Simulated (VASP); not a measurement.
## BaZnPF: molecular dynamics

Aim: follow BaZnPF in time and read averages from the run. The start is a cell from a database of measured crystal structures.

Main program and level: VASP 6.6.1; PBE; plane waves and PAW (Ba_sv, Zn, P, F).

## (1) The structure

The structure is tetragonal, space group P4/nmm (No. 129). Conventional cell: a = 4.156 Å, b = 4.156 Å, c = 9.457 Å, α = 90.00°, β = 90.00°, γ = 90.00°. Nearest to Ba lie 4 F at 2.62 Å and 4 P at 3.41 Å. Nearest to Zn lie 4 P at 2.51 Å. Nearest to P lie 4 Zn at 2.51 Å and 4 Ba at 3.41 Å. Nearest to F lie 4 Ba at 2.62 Å. Farther neighbours and most contacts between anions are not listed.

Structure file:

```cif
data_structure
_symmetry_space_group_name_H-M 'P4/nmm:1'
_symmetry_Int_Tables_number 129
_cell_length_a 4.1563
_cell_length_b 4.1563
_cell_length_c 9.4574
_cell_angle_alpha 90.000
_cell_angle_beta 90.000
_cell_angle_gamma 90.000
_cell_volume 163.38
loop_
_atom_site_label
_atom_site_type_symbol
_atom_site_symmetry_multiplicity
_atom_site_Wyckoff_symbol
_atom_site_fract_x
_atom_site_fract_y
_atom_site_fract_z
_atom_site_occupancy
Ba1 Ba 2 c 0.00000 0.50000 0.66823 1
Zn1 Zn 2 a 0.00000 0.00000 0.00000 1
P1 P 2 c 0.50000 0.00000 0.85090 1
F1 F 2 b 0.00000 0.00000 0.50000 1
```

## (2) Relax the host

First cell and atoms are relaxed at a raised cutoff, so that later runs start from this functional's own cell.

INCAR reads:

```
SYSTEM = BaZnPF
PREC = Accurate
ENCUT = 520
EDIFF = 1E-06
NELM = 120
ISMEAR = 0
SIGMA = 0.1
LREAL = .FALSE.
ALGO = Normal
GGA = PE
NBANDS = 42
LORBIT = 11
LWAVE = .FALSE.
LCHARG = .FALSE.
KPAR = 4
LASPH = .TRUE.
IBRION = 2
NSW = 40
ISIF = 3
EDIFFG = -0.02
POTIM = 0.4
```

POSCAR reads:

```
BaZnPF
1.0
    4.1563400000      0.0000000000      0.0000000000
    0.0000000000      4.1563400000      0.0000000000
    0.0000000000      0.0000000000      9.4574300000
Ba Zn P F
2 2 2 2
Direct
    0.0000000000      0.5000000000      0.6682300000
    0.5000000000      0.0000000000      0.3317700000
    0.0000000000      0.0000000000      0.0000000000
    0.5000000000      0.5000000000      0.0000000000
    0.5000000000      0.0000000000      0.8509000000
    0.0000000000      0.5000000000      0.1491000000
    0.0000000000      0.0000000000      0.5000000000
    0.5000000000      0.5000000000      0.5000000000
```

KPOINTS reads:

```
Automatic mesh
0
Gamma
5 5 2
0 0 0
```

PAW data sets: Ba_sv, Zn, P and F (PBE family, release 64).

Started as:

```console
mpirun -np 4 vasp_std
```

Output:

```text
[banner, memory and clock lines left out]
running    4 mpi-ranks, on    1 nodes
 distrk:  each k-point on    1 cores,    4 groups
 distr:  one band on    1 cores,    1 groups

 POSCAR found type information on POSCAR BaZnP F
 POSCAR found :  4 types and       8 ions
 LDA part: xc-table for (Slater+PW92), standard interpolation
 POSCAR, INCAR and KPOINTS ok, starting setup
 FFT: planning ... GRIDC
 FFT: planning ... GRID_SOFT
 FFT: planning ... GRID
 WAVECAR not read
 entering main loop
       N       E                     dE             d eps       ncg     rms          rms(c)
DAV:   1     0.668457649659E+03    0.66846E+03   -0.31301E+04  1008   0.172E+03
DAV:   2     0.490782124681E+02   -0.61938E+03   -0.59059E+03  1096   0.415E+02
DAV:   3    -0.343274713016E+02   -0.83406E+02   -0.82369E+02  1178   0.164E+02
DAV:   4    -0.385230660756E+02   -0.41956E+01   -0.41848E+01  1336   0.319E+01
DAV:   5    -0.386632252613E+02   -0.14016E+00   -0.14009E+00  1472   0.583E+00    0.120E+01
DAV:   6    -0.353089673874E+02    0.33543E+01   -0.13508E+01  1386   0.448E+01    0.794E+00
DAV:   7    -0.353790119961E+02   -0.70045E-01   -0.31180E+00  1224   0.973E+00    0.435E+00
DAV:   8    -0.353591101730E+02    0.19902E-01   -0.22181E-01  1246   0.303E+00    0.128E+00
DAV:   9    -0.353575692455E+02    0.15409E-02   -0.52710E-02  1512   0.184E+00    0.244E-01
DAV:  10    -0.353590057207E+02   -0.14365E-02   -0.86200E-03  1180   0.463E-01    0.177E-01
DAV:  11    -0.353601531553E+02   -0.11474E-02   -0.18062E-03  1286   0.294E-01    0.565E-02
DAV:  12    -0.353602343028E+02   -0.81147E-04   -0.54080E-04  1420   0.168E-01    0.169E-02
DAV:  13    -0.353602485787E+02   -0.14276E-04   -0.58729E-05  1144   0.445E-02    0.910E-03
DAV:  14    -0.353602494980E+02   -0.91928E-06   -0.60849E-06  1288   0.128E-02
   1 F= -.35360249E+02 E0= -.35360234E+02  d E =-.353602E+02
 curvature:   0.00 expect dE= 0.000E+00 dE for cont linesearch  0.000E+00
 trial: gam= 0.00000 g(F)=  0.684E-02 g(S)=  0.481E-01 ort = 0.000E+00 (trialstep = 0.100E+01)
 search vector abs. value=  0.549E-01
 bond charge predicted
       N       E                     dE             d eps       ncg     rms          rms(c)
DAV:   1    -0.358084859803E+02   -0.44824E+00   -0.82080E+00  1114   0.260E+01    0.479E+00
DAV:   2    -0.354377424295E+02    0.37074E+00   -0.16843E+00  1152   0.141E+01    0.147E+00
DAV:   3    -0.353998691720E+02    0.37873E-01   -0.59074E-02  1198   0.141E+00    0.799E-01
DAV:   4    -0.353867502399E+02    0.13119E-01   -0.37097E-02  1330   0.843E-01    0.185E-01
DAV:   5    -0.353865148859E+02    0.23535E-03   -0.26379E-03  1310   0.298E-01    0.126E-01
DAV:   6    -0.353864561191E+02    0.58767E-04   -0.53615E-04  1194   0.136E-01    0.395E-02
DAV:   7    -0.353864393074E+02    0.16812E-04   -0.10123E-04  1312   0.796E-02    0.110E-02
DAV:   8    -0.353864406913E+02   -0.13839E-05   -0.21582E-05  1216   0.261E-02    0.813E-03
DAV:   9    -0.353864413927E+02   -0.70148E-06   -0.14161E-06   752   0.782E-03
   2 F= -.35386441E+02 E0= -.35386424E+02  d E =-.261919E-01
 trial-energy change:   -0.026192  1 .order   -0.026786   -0.054941    0.001369
 step:   0.9741(harm=  0.9757)  dis= 0.01117  next Energy=   -35.386459 (dE=-0.262E-01)
 bond charge predicted
       N       E                     dE             d eps       ncg     rms          rms(c)
DAV:   1    -0.353867463826E+02   -0.30569E-03   -0.55218E-03  1132   0.655E-01    0.126E-01
DAV:   2    -0.353864914162E+02    0.25497E-03   -0.12126E-03  1168   0.389E-01    0.377E-02
DAV:   3    -0.353864661759E+02    0.25240E-04   -0.42850E-05  1222   0.460E-02    0.202E-02
DAV:   4    -0.353864589057E+02    0.72702E-05   -0.25587E-05  1342   0.228E-02    0.535E-03
DAV:   5    -0.353864592993E+02   -0.39363E-06   -0.16849E-06   814   0.726E-03
   3 F= -.35386459E+02 E0= -.35386442E+02  d E =-.262098E-01
 curvature:  -0.49 expect dE=-0.688E-03 dE for cont linesearch -0.810E-06
 ZBRENT: accuracy reached
 trial: gam= 0.02028 g(F)=  0.137E-02 g(S)=  0.516E-04 ort = 0.303E-03 (trialstep = 0.995E+00)
 search vector abs. value=  0.145E-02
 bond charge predicted
       N       E                     dE             d eps       ncg     rms          rms(c)
DAV:   1    -0.353876101947E+02   -0.11513E-02   -0.40094E-02  1020   0.737E-01    0.104E-01
DAV:   2    -0.353877132222E+02   -0.10303E-03   -0.20384E-03  1172   0.227E-01    0.463E-02
DAV:   3    -0.353876951004E+02    0.18122E-04   -0.66436E-05  1416   0.462E-02    0.302E-02
DAV:   4    -0.353876885429E+02    0.65576E-05   -0.26128E-05  1206   0.294E-02    0.823E-03
DAV:   5    -0.353876885248E+02    0.18081E-07   -0.48931E-06  1022   0.118E-02
   4 F= -.35387689E+02 E0= -.35387668E+02  d E =-.122923E-02
 trial-energy change:   -0.001229  1 .order   -0.001224   -0.001415   -0.001033
 step:   3.1458(harm=  3.6813)  dis= 0.01500  next Energy=   -35.388856 (dE=-0.240E-02)
 bond charge predicted
       N       E                     dE             d eps       ncg     rms          rms(c)
DAV:   1    -0.353886917131E+02   -0.10032E-02   -0.18769E-01  1008   0.160E+00    0.224E-01
DAV:   2    -0.353891658071E+02   -0.47409E-03   -0.95502E-03  1172   0.493E-01    0.100E-01
DAV:   3    -0.353890786842E+02    0.87123E-04   -0.31602E-04  1416   0.101E-01    0.646E-02
DAV:   4    -0.353890470398E+02    0.31644E-04   -0.12411E-04  1214   0.639E-02    0.177E-02
DAV:   5    -0.353890472147E+02   -0.17491E-06   -0.23276E-05  1124   0.258E-02    0.892E-03
DAV:   6    -0.353890470727E+02    0.14206E-06   -0.96987E-07   774   0.505E-03
   5 F= -.35389047E+02 E0= -.35389019E+02  d E =-.258777E-02
 curvature:  -1.80 expect dE=-0.940E-04 dE for cont linesearch -0.545E-04
 trial: gam=-0.10792 g(F)=  0.265E-04 g(S)=  0.256E-04 ort = 0.209E-03 (trialstep = 0.143E+01)
 search vector abs. value=  0.238E-04
 reached required accuracy - stopping structural energy minimisation
```

Wall time 3.3 min (4 MPI ranks of AMD EPYC 7R13 (Zen 3), shared host); peak memory 1.2 GiB.

The logs omit lines about the potential files and the build; timing stands in the text.

Parts of OUTCAR (step 2):

```text
ion  position               nearest neighbor table
   1  0.000  0.500  0.668-   7 2.62   8 2.62   7 2.62   8 2.62   5 3.41   5 3.41   5 3.41   5 3.41
                             4 3.76   3 3.76   4 3.76   3 3.76   2 4.33   2 4.33   2 4.33   2 4.33
   2  0.500  0.000  0.332-   7 2.62   8 2.62   8 2.62   7 2.62   6 3.41   6 3.41   6 3.41   6 3.41
                             3 3.76   4 3.76   4 3.76   3 3.76   1 4.33   1 4.33   1 4.33   1 4.33
   3  0.000  0.000  0.000-   5 2.51   6 2.51   6 2.51   5 2.51   4 2.94   4 2.94   4 2.94   4 2.94
                             2 3.76   1 3.76   2 3.76   1 3.76
   4  0.500  0.500  0.000-   5 2.51   6 2.51   5 2.51   6 2.51   3 2.94   3 2.94   3 2.94   3 2.94
                             1 3.76   2 3.76   2 3.76   1 3.76
   5  0.500  0.000  0.851-   3 2.51   4 2.51   4 2.51   3 2.51   1 3.41   1 3.41   1 3.41   1 3.41

  LATTYP: Found a simple tetragonal cell.
 ALAT       =     4.1563400000
 C/A-ratio  =     2.2754226074

 Subroutine GETGRP returns: Found 16 space group operations
 (whereof  8 operations were pure point group operations)

The static configuration has the point symmetry D_2d.
 The point group associated with its full space group is D_4h.

 Found     12 irreducible k-points:

   k-points           NKPTS =     12   k-points in BZ     NKDIM =     12   number of bands    NBANDS=     42

   dimension x,y,z NGX =    32 NGY =   32 NGZ =   70
   dimension x,y,z NGXF=    64 NGYF=   64 NGZF=  140

   ENCUT  =  520.0 eV  38.22 Ry    6.18 a.u.   7.73  7.73 17.58*2*pi/ulx,y,z

   NELECT =      68.0000    total number of electrons

 k-points in reciprocal lattice and weights: Automatic mesh
   0.00000000  0.00000000  0.00000000       0.020
   0.20000000  0.00000000  0.00000000       0.080
   0.40000000  0.00000000  0.00000000       0.080
   0.20000000  0.20000000  0.00000000       0.080
   0.40000000  0.20000000  0.00000000       0.160
   0.40000000  0.40000000  0.00000000       0.080
   0.00000000  0.00000000  0.50000000       0.020
   0.20000000  0.00000000  0.50000000       0.080
   0.40000000  0.00000000  0.50000000       0.080
   0.20000000  0.20000000  0.50000000       0.080
   0.40000000  0.20000000  0.50000000       0.160
   0.40000000  0.40000000  0.50000000       0.080

 average (electrostatic) potential at core
       1 -36.3364       2 -36.3364       3 -36.1941       4 -36.1941       5 -84.5379
       6 -84.5379       7 -76.6533       8 -76.6533

 E-fermi :   3.2758

 k-point     1 :       0.0000    0.0000    0.0000
  band No.  band energies     occupation
    ...
     30       0.9079      2.00000
     31       0.9079      2.00000
     32       2.5482      2.00000
     33       3.0533      1.99835
     34       3.0533      1.99835
     35       3.4695      0.00616
     36       4.6711      0.00000
     37       5.3778      0.00000
     38       5.4463      0.00000
     39       6.6427      0.00000
    ...

 k-point     2 :       0.2000    0.0000    0.0000
  band No.  band energies     occupation
    ...
     30      -0.3799      2.00000
     31       1.1728      2.00000
     32       2.0558      2.00000
     33       2.5851      2.00000
     34       2.9180      2.00000
     35       4.3370      0.00000
     36       5.6209      0.00000
     37       5.7547      0.00000
     38       6.2222      0.00000
     39       6.8305      0.00000
    ...

 k-point     3 :       0.4000    0.0000    0.0000
  band No.  band energies     occupation
    ...
     30      -0.9836      2.00000
     31       1.8061      2.00000
     32       1.8355      2.00000
     33       2.3796      2.00000
     34       2.4782      2.00000
     35       4.9197      0.00000
     36       5.2555      0.00000
     37       5.6353      0.00000
     38       6.6717      0.00000
     39       6.8408      0.00000
    ...

  Total       -0.0208160     -0.0208160      0.0666718      0.0000000      0.0000000      0.0000000
  in kB       -0.1988712     -0.1988712      0.6369662      0.0000000      0.0000000      0.0000000
  external PRESSURE =       0.0797413 kB  Pullay stress =       0.0000000 kB

  energy-cutoff  :      520.00
  volume of cell :      167.70
      direct lattice vectors                 reciprocal lattice vectors
     4.189421702  0.000000000  0.000000000     0.238696429  0.000000000  0.000000000
     0.000000000  4.189421702  0.000000000     0.000000000  0.238696429 -0.000000000
     0.000000000  0.000000000  9.554939695    -0.000000000 -0.000000000  0.104657908

 POSITION                                       TOTAL-FORCE (eV/Angst)
 -----------------------------------------------------------------------------------
      0.00000      2.09471      6.40277        -0.000000     -0.000000     -0.000390
      2.09471      0.00000      3.15217         0.000000      0.000000      0.000390
      0.00000      0.00000      0.00000         0.000000      0.000000      0.000000
      2.09471      2.09471      0.00000        -0.000000     -0.000000      0.000000
      2.09471      4.18942      8.14460         0.000000      0.000000      0.018517
      0.00000      2.09471      1.41033         0.000000     -0.000000     -0.018517
      0.00000      0.00000      4.77747         0.000000      0.000000      0.000000
      2.09471      2.09471      4.77747        -0.000000      0.000000      0.000000
 -----------------------------------------------------------------------------------
    total drift:                                0.000000     -0.000000     -0.000000

  FREE ENERGIE OF THE ION-ELECTRON SYSTEM (eV)
  ---------------------------------------------------
  free  energy   TOTEN  =       -35.3890470727 eV

  energy  without entropy=      -35.3889903843  energy(sigma->0) =      -35.38901873

 reached required accuracy - stopping structural energy minimisation

 total charge
# of ion       s       p       d       tot
------------------------------------------
    1        2.003   5.625   0.260   7.888
    2        2.003   5.625   0.260   7.888
    3        0.523   0.445   9.763  10.730
    4        0.523   0.445   9.763  10.730
    5        1.028   1.475   0.000   2.503
    6        1.028   1.475   0.000   2.503
    7        1.737   4.363   0.000   6.100
    8        1.737   4.363   0.000   6.100
--------------------------------------------------
tot         10.582  23.815  20.045  54.442

[... 3 further parts left out ...]
```

The gap is read on the k-mesh alone, so it is an upper bound where the band edges lie off the mesh. Harder data sets than Ba_sv exist (the GW ones), and pressures, volumes and forces can shift noticeably with them. The run keeps the 16 symmetry operations of its start, so it cannot find a distortion of lower symmetry.

Step by step:

```tsv
step	energy less that of the first step (eV)	largest force (eV/Å)	pressure (GPa)	volume (Å³)
1	0.0000	0.2970	1.79	163.38
2	-0.0262	0.1275	-0.08	167.73
3	-0.0262	0.1240	-0.02	167.61
4	-0.0274	0.0905	-0.02	167.64
5	-0.0288	0.0185	0.01	167.70
```

```tsv
conventional cell, symmetrised	before	after	change
a (Å)	4.156	4.189	+0.8 %
b (Å)	4.156	4.189	+0.8 %
c (Å)	9.457	9.555	+1.0 %
volume (Å³/atom)	20.42	20.96	+2.6 %
```

The atoms that moved most (Å, as changes of fractional coordinates times the final cell):

```tsv
atom	dx	dy	dz	length
Ba1	0.000	0.000	0.018	0.018
Ba2	0.000	0.000	-0.018	0.018
P5	0.000	0.000	0.014	0.014
P6	0.000	0.000	-0.014	0.014
```

Final coordinates:

```xyz
8
Lattice="4.1894 0.0000 0.0000 0.0000 4.1894 0.0000 0.0000 0.0000 9.5549" Properties=species:S:1:pos:R:3 pbc="T T T"
Ba    0.0000    2.0947    6.4028
Ba    2.0947    0.0000    3.1522
Zn    0.0000    0.0000    0.0000
Zn    2.0947    2.0947    0.0000
P     2.0947    0.0000    8.1446
P     0.0000    2.0947    1.4103
F     0.0000    0.0000    4.7775
F     2.0947    2.0947    4.7775
```

A gap read on the k-mesh alone can miss the band edges.

This step gave:

- electronic cycles: 39
- electrons: 68
- free energy (TOTEN): -35.39 eV
- Fermi energy: 3.276 eV
- labelled metallic, from the levels on this mesh: no
- gap on the k-mesh: 0.4162 eV
- least direct gap on the k-mesh: 0.4162 eV

The run ended after 5 ionic steps, 0.029 eV below its first step, once forces and stress met EDIFFG = -0.02.

(Continued in part 2 of 3.)

[Lines on the potential files, build, host, timing and source positions are cut from VASP's logs without a mark.]

[Logs are printed without paths, hosts, clocks, repeated set-up lines and the standing remarks that a program may print on its own settings, such as how far it seeks lower states.]

[Hosts, paths, dates, database ids (printed as entryN), source tags and the programs' standing remarks are cut or masked in the printed files.]

[Runs that stopped without an error message from VASP are left out.]
